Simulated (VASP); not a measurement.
# ZnO (zincite): formation energy of a vacancy on the O site, part 7 of 8

How easily does a vacancy on the O site form in ZnO (zincite)? The host is relaxed first, then a supercell is run with and without the defect. The start is a cell from a database of measured crystal structures.

VASP 6.6.1, plane waves and PAW; the level of theory is named at each step.

So far. Step 7 (The defect cell, charge 0): The run ended after 17 ionic steps, 0.540 eV below its first step, once the forces on the free atoms met EDIFFG = -0.03. Step 7 (The defect cell, charge 0): The 4 first neighbours (Zn) lie 1.98 Å from the site in the perfect crystal and 1.77 Å on average after the relaxation (-10.5 %).

## 8. The defect cell, charge 1, spin collinear

This step: PBEsol, spin-polarised, with small moments to start from; plane waves and PAW (Zn, O) (VASP 6.6.1).

This cell carries charge +1, set by NELECT and balanced by a uniform background.

INCAR reads:

```
SYSTEM = Zn36O35
PREC = Normal
ENCUT = 400
EDIFF = 1E-05
NELM = 120
ISMEAR = 0
SIGMA = 0.05
LREAL = Auto
ALGO = Fast
GGA = PS
NELECT = 641
NBANDS = 376
ISPIN = 2
MAGMOM = 0.6 0 0.6 0 0 0 0 0 0 0 0 0 0.6 0 0 0 0 0 0.6 0 0 0 0 0 0 0 0 0 0 0 0 0 0 0 0 0 0 0 0 0 0 0 0 0 0 0 0 0 0 0 0 0 0 0 0 0 0 0 0 0 0 0 0 0 0 0 0 0 0 0 0
LORBIT = 11
LWAVE = True
LCHARG = .FALSE.
NCORE = 8
IBRION = 2
NSW = 50
ISIF = 2
EDIFFG = -0.03
POTIM = 0.4
MAXMIX = 40
ISYM = 0
```

POSCAR reads:

```
Zn36O35
1.0
    9.7202283798      0.0000000000      0.0000000000
   -4.8601141899      8.4179647074      0.0000000000
    0.0000000000      0.0000000000     10.4408681818
Zn O
36 35
Direct
    0.2247528600      0.1140392000      0.5007324400
    0.2222222200      0.1111111100      0.9997829900
    0.2216004900      0.4465154400      0.5008305200
    0.2222222200      0.4444444400      0.9997829900
    0.2222222200      0.7777777800      0.4997829900
    0.2222222200      0.7777777800      0.9997829900
    0.5555555600      0.1111111100      0.4997829900
    0.5555555600      0.1111111100      0.9997829900
    0.5555555600      0.4444444400      0.4997829900
    0.5555555600      0.4444444400      0.9997829900
    0.5555555600      0.7777777800      0.4997829900
    0.5555555600      0.7777777800      0.9997829900
    0.8843657800      0.1052376900      0.5002641700
    0.8888888900      0.1111111100      0.9997829900
    0.8888888900      0.4444444400      0.4997829900
    0.8888888900      0.4444444400      0.9997829900
    0.8888888900      0.7777777800      0.4997829900
    0.8888888900      0.7777777800      0.9997829900
    0.1119146800      0.2184025800      0.2524105500
    0.1088240400      0.2177719200      0.7488810500
    0.1111111100      0.5555555600      0.2497829900
    0.1111111100      0.5555555600      0.7497829900
    0.1111111100      0.8888888900      0.2497829900
    0.1111111100      0.8888888900      0.7497829900
    0.4444444400      0.2222222200      0.2497829900
    0.4444444400      0.2222222200      0.7497829900
    0.4444444400      0.5555555600      0.2497829900
    0.4444444400      0.5555555600      0.7497829900
    0.4444444400      0.8888888900      0.2497829900
    0.4444444400      0.8888888900      0.7497829900
    0.7777777800      0.2222222200      0.2497829900
    0.7777777800      0.2222222200      0.7497829900
    0.7777777800      0.5555555600      0.2497829900
    0.7777777800      0.5555555600      0.7497829900
    0.7777777800      0.8888888900      0.2497829900
    0.7777777800      0.8888888900      0.7497829900
    0.1111111100      0.2222222200      0.9397220100
    0.1112152600      0.5548734000      0.4421704900
    0.1111111100      0.5555555600      0.9397220100
    0.1107181100      0.8852043900      0.4416353300
    0.1111111100      0.8888888900      0.9397220100
    0.4508884500      0.2313024400      0.4368460300
    0.4444444400      0.2222222200      0.9397220100
    0.4422623600      0.5543149300      0.4412506300
    0.4444444400      0.5555555600      0.9397220100
    0.4444444400      0.8888888900      0.4397220100
    0.4444444400      0.8888888900      0.9397220100
    0.7821797000      0.2220326800      0.4395671300
    0.7777777800      0.2222222200      0.9397220100
    0.7777777800      0.5555555600      0.4397220100
    0.7777777800      0.5555555600      0.9397220100
    0.7743026800      0.8874970600      0.4443977700
    0.7777777800      0.8888888900      0.9397220100
    0.2238203300      0.1143169900      0.1890420000
    0.2206923400      0.1119361700      0.6917337800
    0.2277852600      0.4514739600      0.1903230200
    0.2201693600      0.4439954800      0.6895137000
    0.2222222200      0.7777777800      0.1897220100
    0.2222222200      0.7777777800      0.6897220100
    0.5555555600      0.1111111100      0.1897220100
    0.5555555600      0.1111111100      0.6897220100
    0.5555555600      0.4444444400      0.1897220100
    0.5555555600      0.4444444400      0.6897220100
    0.5555555600      0.7777777800      0.1897220100
    0.5555555600      0.7777777800      0.6897220100
    0.8858740900      0.1150656500      0.1902050400
    0.8886835100      0.1073152100      0.6949756900
    0.8888888900      0.4444444400      0.1897220100
    0.8888888900      0.4444444400      0.6897220100
    0.8888888900      0.7777777800      0.1897220100
    0.8888888900      0.7777777800      0.6897220100
```

KPOINTS reads:

```
Automatic mesh
0
Gamma
2 2 1
0 0 0
```

Potentials, in the order of the species: Zn and O (PBE family, release 64).

Run with:

```sh
$ mpirun -np 8 vasp_std
```

Output:

```text
[... set-up lines as in an earlier step ...]
 entering main loop
       N       E                     dE             d eps       ncg     rms          rms(c)
DAV:   1     0.815327636870E+04    0.81533E+04   -0.23301E+05  6016   0.209E+03
DAV:   2     0.157731687793E+04   -0.65760E+04   -0.62866E+04  6016   0.590E+02
DAV:   3    -0.162126718016E+03   -0.17394E+04   -0.16540E+04  6144   0.253E+02
DAV:   4    -0.383366754661E+03   -0.22124E+03   -0.21717E+03  6736   0.956E+01
DAV:   5    -0.390450037252E+03   -0.70833E+01   -0.70293E+01  6640   0.177E+01BRMIX: very serious problems
 the old and the new charge density differ
 old charge density:   642.00000 new  640.99998
    0.589E+01
RMM:   6    -0.341512920881E+03    0.48937E+02   -0.18740E+02  6016   0.221E+01    0.449E+01
RMM:   7    -0.342508387805E+03   -0.99547E+00   -0.31376E+01  6016   0.129E+01    0.183E+01
RMM:   8    -0.341956107883E+03    0.55228E+00   -0.55202E+00  6027   0.517E+00    0.124E+01
RMM:   9    -0.341894773426E+03    0.61334E-01   -0.17872E+00  6016   0.336E+00    0.217E+00
RMM:  10    -0.341879456918E+03    0.15317E-01   -0.48641E-01  6295   0.998E-01    0.107E+00
RMM:  11    -0.341880279272E+03   -0.82235E-03   -0.10979E-01  6260   0.499E-01    0.360E-01
RMM:  12    -0.341881882675E+03   -0.16034E-02   -0.16973E-02  6299   0.208E-01    0.312E-01
RMM:  13    -0.341882474523E+03   -0.59185E-03   -0.31121E-03  6092   0.120E-01    0.117E-01
RMM:  14    -0.341882498760E+03   -0.24237E-04   -0.16812E-03  6245   0.529E-02    0.310E-02
RMM:  15    -0.341882528882E+03   -0.30122E-04   -0.21424E-04  5844   0.255E-02    0.119E-02
RMM:  16    -0.341882538505E+03   -0.96237E-05   -0.61881E-05  4487   0.126E-02
   1 F= -.34188254E+03 E0= -.34187774E+03  d E =-.341883E+03  mag=     0.5000
 curvature:   0.00 expect dE= 0.000E+00 dE for cont linesearch  0.000E+00
 trial: gam= 0.00000 g(F)=  0.593E+00 g(S)=  0.000E+00 ort = 0.000E+00 (trialstep = 0.100E+01)
 search vector abs. value=  0.593E+00
 bond charge predicted
       N       E                     dE             d eps       ncg     rms          rms(c)
DAV:   1    -0.341905242741E+03   -0.22714E-01   -0.12188E+02  6320   0.214E+01    0.249E+00
RMM:   2    -0.342253300100E+03   -0.34806E+00   -0.38728E+00  6016   0.416E+00    0.207E+00
RMM:   3    -0.342280722416E+03   -0.27422E-01   -0.48758E-01  6016   0.152E+00    0.132E+00
RMM:   4    -0.342271468489E+03    0.92539E-02   -0.71775E-02  6207   0.658E-01    0.852E-01
RMM:   5    -0.342269316981E+03    0.21515E-02   -0.30312E-02  6036   0.327E-01    0.428E-01
RMM:   6    -0.342269162796E+03    0.15419E-03   -0.52033E-03  6058   0.142E-01    0.291E-01
RMM:   7    -0.342268739130E+03    0.42367E-03   -0.27126E-03  6018   0.109E-01    0.172E-01
RMM:   8    -0.342268758315E+03   -0.19185E-04   -0.56939E-04  6208   0.439E-02    0.108E-01
RMM:   9    -0.342268731363E+03    0.26952E-04   -0.16294E-04  6000   0.228E-02    0.471E-02
RMM:  10    -0.342268728359E+03    0.30040E-05   -0.45269E-05  4242   0.122E-02
   2 F= -.34226873E+03 E0= -.34226391E+03  d E =-.386190E+00  mag=     0.5001
[... from here on, the cycles between the ionic steps are left out ...]
   3 F= -.34230659E+03 E0= -.34230177E+03  d E =-.424053E+00  mag=     0.5000
   4 F= -.34234413E+03 E0= -.34233932E+03  d E =-.375436E-01  mag=     0.5001
   5 F= -.34235532E+03 E0= -.34235050E+03  d E =-.487316E-01  mag=     0.5000
   6 F= -.34237337E+03 E0= -.34236855E+03  d E =-.180480E-01  mag=     0.5000
   7 F= -.34238468E+03 E0= -.34237986E+03  d E =-.293533E-01  mag=     0.5000
   8 F= -.34239879E+03 E0= -.34239397E+03  d E =-.141147E-01  mag=     0.5000
   9 F= -.34240366E+03 E0= -.34239884E+03  d E =-.189795E-01  mag=     0.5000
  10 F= -.34241341E+03 E0= -.34240859E+03  d E =-.975733E-02  mag=     0.5000
  11 F= -.34241569E+03 E0= -.34241087E+03  d E =-.120298E-01  mag=     0.5000
  12 F= -.34242016E+03 E0= -.34241534E+03  d E =-.447724E-02  mag=     0.5000
  13 F= -.34242035E+03 E0= -.34241553E+03  d E =-.466326E-02  mag=     0.5000
 curvature:  -2.65 expect dE=-0.418E-02 dE for cont linesearch -0.512E-05
 trial: gam= 0.38271 g(F)=  0.158E-02 g(S)=  0.000E+00 ort =-0.130E-03 (trialstep = 0.199E+01)
 search vector abs. value=  0.276E-02
 bond charge predicted
       N       E                     dE             d eps       ncg     rms          rms(c)
DAV:   1    -0.342418977005E+03    0.13733E-02   -0.21620E+00  6144   0.281E+00    0.216E-01
RMM:   2    -0.342422104440E+03   -0.31274E-02   -0.32443E-02  6016   0.406E-01    0.238E-01
RMM:   3    -0.342422322295E+03   -0.21785E-03   -0.41913E-03  6016   0.145E-01    0.178E-01
RMM:   4    -0.342422237035E+03    0.85259E-04   -0.66994E-04  6027   0.576E-02    0.905E-02
RMM:   5    -0.342422223281E+03    0.13754E-04   -0.13067E-04  5686   0.247E-02    0.667E-02
RMM:   6    -0.342422213018E+03    0.10263E-04   -0.39874E-05  4240   0.124E-02    0.479E-02
RMM:   7    -0.342422212369E+03    0.64952E-06   -0.14097E-05  3474   0.918E-03
  14 F= -.34242221E+03 E0= -.34241739E+03  d E =-.186368E-02  mag=     0.5000
 trial-energy change:   -0.001864  1 .order   -0.001802   -0.003041   -0.000563
 step:   2.3747(harm=  2.4429)  dis= 0.00811  next Energy=  -342.422267 (dE=-0.192E-02)
 reached required accuracy - stopping structural energy minimisation
 writing wavefunctions
```

Elapsed: 24 min, on 8 MPI ranks of AMD EPYC 7R43, shared host; peak memory 1.9 GiB.

Parts of OUTCAR (step 8):

```text
NELECT = 641

 ion  position               nearest neighbor table
   1  0.225  0.114  0.501-  55 1.99  42 2.02  40 2.02
   2  0.222  0.111  1.000-  41 1.97  37 1.97  43 1.97  54 1.98
   3  0.222  0.447  0.501-  38 1.94  44 1.96  57 1.97
   4  0.222  0.444  1.000-  37 1.97  45 1.97  39 1.97  56 1.99
   5  0.222  0.778  0.500-  40 1.94  38 1.97  46 1.97  59 1.98
   6  0.222  0.778  1.000-  39 1.97  41 1.97  47 1.97  58 1.98
   7  0.556  0.111  0.500-  46 1.97  61 1.98  42 2.01  48 2.01
   8  0.556  0.111  1.000-  47 1.97  49 1.97  43 1.97  60 1.98
   9  0.556  0.444  0.500-  42 1.91  50 1.97  44 1.98  63 1.98
  10  0.556  0.444  1.000-  43 1.97  51 1.97  45 1.97  62 1.98
  11  0.556  0.778  0.500-  52 1.93  46 1.97  44 1.98  65 1.98
  12  0.556  0.778  1.000-  45 1.97  53 1.97  47 1.97  64 1.98
  13  0.884  0.105  0.500-  52 1.92  48 1.95  67 2.03
  14  0.889  0.111  1.000-  53 1.97  49 1.97  37 1.97  66 1.99
  15  0.889  0.444  0.500-  38 1.97  50 1.97  48 1.98  69 1.98
  16  0.889  0.444  1.000-  49 1.97  39 1.97  51 1.97  68 1.98
  17  0.889  0.778  0.500-  40 1.96  50 1.97  52 1.97  71 1.98
  18  0.889  0.778  1.000-  51 1.97  53 1.97  41 1.97  70 1.98
  19  0.112  0.218  0.252-  54 1.94  66 2.01  56 2.07
  20  0.109  0.218  0.749-  55 1.93  67 1.94  37 1.99  57 2.00
  21  0.111  0.556  0.250-  56 1.96  58 1.97  68 1.97  38 2.01
  22  0.111  0.556  0.750-  57 1.96  59 1.97  69 1.97  39 1.98
  23  0.111  0.889  0.250-  58 1.97  70 1.97  54 2.00  40 2.00
  24  0.111  0.889  0.750-  59 1.97  71 1.97  55 1.97  41 1.98
  25  0.444  0.222  0.250-  42 1.95  54 1.96  62 1.97  60 1.97
[...]
70  0.889  0.778  0.190-  33 1.97  35 1.97  23 1.97  18 1.98
  71  0.889  0.778  0.690-  34 1.97  36 1.97  24 1.97  17 1.98

 E-fermi :   2.1255

 spin component 1
 k-point     1 :       0.0000    0.0000    0.0000
  band No.  band energies     occupation
    ...
    317       0.6418      1.00000
    318       0.9030      1.00000
    319       1.0176      1.00000
    320       1.0185      1.00000
    321       1.2283      1.00000
    322       2.7804      0.00000
    323       4.1004      0.00000
    324       4.5198      0.00000
    325       4.6434      0.00000
    326       4.6453      0.00000
    ...

 k-point     2 :       0.5000    0.0000    0.0000
  band No.  band energies     occupation
    ...
    317       0.6683      1.00000
    318       0.7591      1.00000
    319       0.7814      1.00000
    320       0.8633      1.00000
    321       2.1101      0.66857
    322       3.0344      0.00000
    323       3.6934      0.00000
    324       4.3849      0.00000
    325       4.5440      0.00000
    326       4.8049      0.00000
    ...

  Total      -28.0053338    -28.1917806    -29.5018268     -0.1676521     -0.0128519     -0.0093156
  in kB      -52.5207784    -52.8704378    -55.3272787     -0.3144122     -0.0241023     -0.0174703
  external PRESSURE =     -53.5728316 kB  Pullay stress =       0.0000000 kB

 POSITION                                       TOTAL-FORCE (eV/Angst)
 -----------------------------------------------------------------------------------
      1.77559      0.84796      5.27998        -0.005105     -0.000890      0.009870
      1.63288      0.92970      0.00618        -0.003150      0.000052     -0.023858
     -0.00027      3.91696      5.27783        -0.002010     -0.002429      0.026585
     -0.00109      3.75378      0.00468         0.001470     -0.002458     -0.019306
     -1.62115      6.54769      5.21779         0.002538      0.000182     -0.000463
     -1.61404      6.55167     10.43639        -0.006955     -0.007166      0.006242
      4.86053      0.93475      5.21737        -0.002790      0.007208      0.001834
      4.86025      0.92901     10.43765        -0.003108      0.005376      0.003796
      3.25515      3.74940      5.23858        -0.004917      0.002495      0.001398
      3.24423      3.74508     10.43343         0.000261     -0.002014     -0.000311
      1.62229      6.54528      5.21953        -0.013635      0.004606     -0.012890
      1.61254      6.54981     10.43896         0.008066     -0.003008     -0.002053
      7.94181      0.84674      5.28176         0.007253     -0.005037      0.004228
      8.08850      0.92821      0.00531         0.005185      0.001108     -0.015554
      6.46725      3.75087      5.24035        -0.004201     -0.007662     -0.013360
      6.47520      3.74385     10.43471         0.003180      0.002735     -0.000130
      4.85963      6.53286      5.24039         0.002337      0.011021     -0.017677
      4.86123      6.54338     10.43433        -0.000656      0.000668      0.003264
      0.00102      1.87321      2.44210        -0.001653     -0.003576     -0.010800
     -0.00048      1.86701      7.86389         0.000493      0.005571     -0.012210
     -1.64116      4.68876      2.58982         0.003896     -0.006031     -0.000891
     -1.63241      4.68098      7.85066        -0.006854      0.008972      0.003682
     -3.24097      7.46459      2.59004        -0.012212      0.008401      0.005543
     -3.24125      7.46924      7.85002         0.002398     -0.010642      0.003755
[...]
-----------------------------------------------------------------------------------
    total drift:                                0.001612     -0.002356      0.028292

  FREE ENERGIE OF THE ION-ELECTRON SYSTEM (eV)
  ---------------------------------------------------
  free  energy   TOTEN  =      -342.4222123687 eV

  energy  without entropy=     -342.4125711455  energy(sigma->0) =     -342.41739176

 magnetization (x)
# of ion       s       p       d       tot
------------------------------------------
    1        0.007   0.010   0.004   0.021
    2        0.000   0.000   0.001   0.002
    3        0.007   0.010   0.004   0.022
    4        0.000   0.000   0.001   0.002
    5        0.000   0.001   0.002   0.003
    6       -0.000   0.000   0.000   0.000
    7        0.000   0.001   0.002   0.003
    8       -0.000   0.000   0.000   0.000
    9       -0.000  -0.000   0.000  -0.000
   10       -0.000  -0.000   0.000   0.000
   11        0.000   0.001   0.002   0.003
   12       -0.000   0.000   0.000   0.000
   13        0.007   0.010   0.004   0.021
   14        0.000   0.000   0.001   0.002
   15       -0.000  -0.000   0.000  -0.000
   16       -0.000  -0.000   0.000   0.000
   17       -0.000  -0.000   0.000  -0.000
   18       -0.000  -0.000   0.000   0.000
   19        0.006   0.010   0.004   0.020
   20       -0.000  -0.000   0.000  -0.001
   21       -0.000  -0.000   0.000  -0.000
   22        0.000   0.000   0.000   0.001
   23       -0.000  -0.000   0.000  -0.000
[...]
--------------------------------------------------
tot          0.036   0.200   0.031   0.267

[... 6 parts as in an earlier step ...]

[... 9 further parts left out ...]
```

The steps of the relaxation:

| step | energy less that of the first step (eV) | largest force (eV/Å) |
| --- | --- | --- |
| 1 | 0.0000 | 1.2613 |
| 2 | -0.3862 | 0.5640 |
| 3 | -0.4241 | 0.4080 |
| 4 | -0.4616 | 0.2792 |
| 5 | -0.4728 | 0.2186 |
| 6 | -0.4908 | 0.1703 |
| 7 | -0.5021 | 0.1746 |
| 8 | -0.5163 | 0.1216 |
| 9 | -0.5211 | 0.1309 |
| 10 | -0.5309 | 0.0806 |
| 11 | -0.5331 | 0.0857 |
| 12 | -0.5376 | 0.0470 |
| 13 | -0.5378 | 0.0490 |
| 14 | -0.5397 | 0.0281 |

The atoms that moved most (Å):

| atom | dx | dy | dz | length |
| --- | --- | --- | --- | --- |
| Zn19 | -0.025 | 0.035 | -0.193 | 0.198 |
| Zn1 | 0.145 | -0.112 | 0.052 | 0.191 |
| Zn3 | 0.016 | 0.158 | 0.049 | 0.166 |
| Zn13 | -0.143 | -0.039 | 0.059 | 0.159 |
| O52 | 0.040 | 0.012 | -0.062 | 0.075 |
| O42 | -0.023 | -0.063 | 0.017 | 0.069 |
| O66 | 0.050 | -0.033 | 0.031 | 0.068 |
| O56 | -0.021 | -0.057 | 0.030 | 0.067 |

Numbers from this step:

| Quantity | Value |
| --- | --- |
| electronic cycles | 114 |
| electrons | 641 |
| free energy (TOTEN) | -342.4222 eV |
| energy at zero smearing | -342.4174 eV |
| Fermi energy | 2.126 eV |
| moment of the cell, from the last line of the log | 0.5 μB |

Spin moment in the PAW sphere by element, in μB:

| element | atoms | mean | spread (r.m.s.) | least | largest |
| --- | --- | --- | --- | --- | --- |
| Zn | 36 | 0.0029 | 0.0065 | -0.0010 | 0.0220 |
| O | 35 | 0.0047 | 0.0044 | 0.0000 | 0.0120 |

The atoms nearest the centre:

| atom | distance (Å) | spin moment in the PAW sphere (μB) |
| --- | --- | --- |
| Zn19 | 2.15 | 0.0200 |
| Zn3 | 2.16 | 0.0220 |
| Zn1 | 2.16 | 0.0210 |
| Zn13 | 2.17 | 0.0210 |
| O66 | 3.18 | 0.0090 |
| O54 | 3.18 | 0.0100 |
| O56 | 3.18 | 0.0100 |
| O57 | 3.20 | 0.0090 |
| O55 | 3.20 | 0.0090 |
| O67 | 3.20 | 0.0090 |
| O40 | 3.23 | 0.0120 |
| O44 | 3.23 | 0.0120 |
| O52 | 3.23 | 0.0120 |
| O38 | 3.23 | 0.0120 |

The run ended after 14 ionic steps, 0.540 eV below its first step, once the forces on the free atoms met EDIFFG = -0.03.

The 4 first neighbours (Zn) lie 1.98 Å from the site in the perfect crystal and 2.16 Å on average after the relaxation (+9.3 %).

Levels at the Fermi energy are partly filled: the carrier is shared among close levels or spread over a band.

(Part 7 of 8 ends here.)

[Lines on the potential files, build, host, timing and source positions are cut from VASP's logs without a mark.]

[Logs are printed without paths, hosts, clocks, repeated set-up lines and the standing remarks that a program may print on its own settings, such as how far it seeks lower states.]

[Hosts, paths, dates, database ids (printed as entryN), source tags and the programs' standing remarks are cut or masked in the printed files.]

[In band tables of VASP the shares of atoms and orbitals are scaled to a sum of 1 inside the atoms' spheres.]

[Runs that stopped without an error message from VASP are left out.]
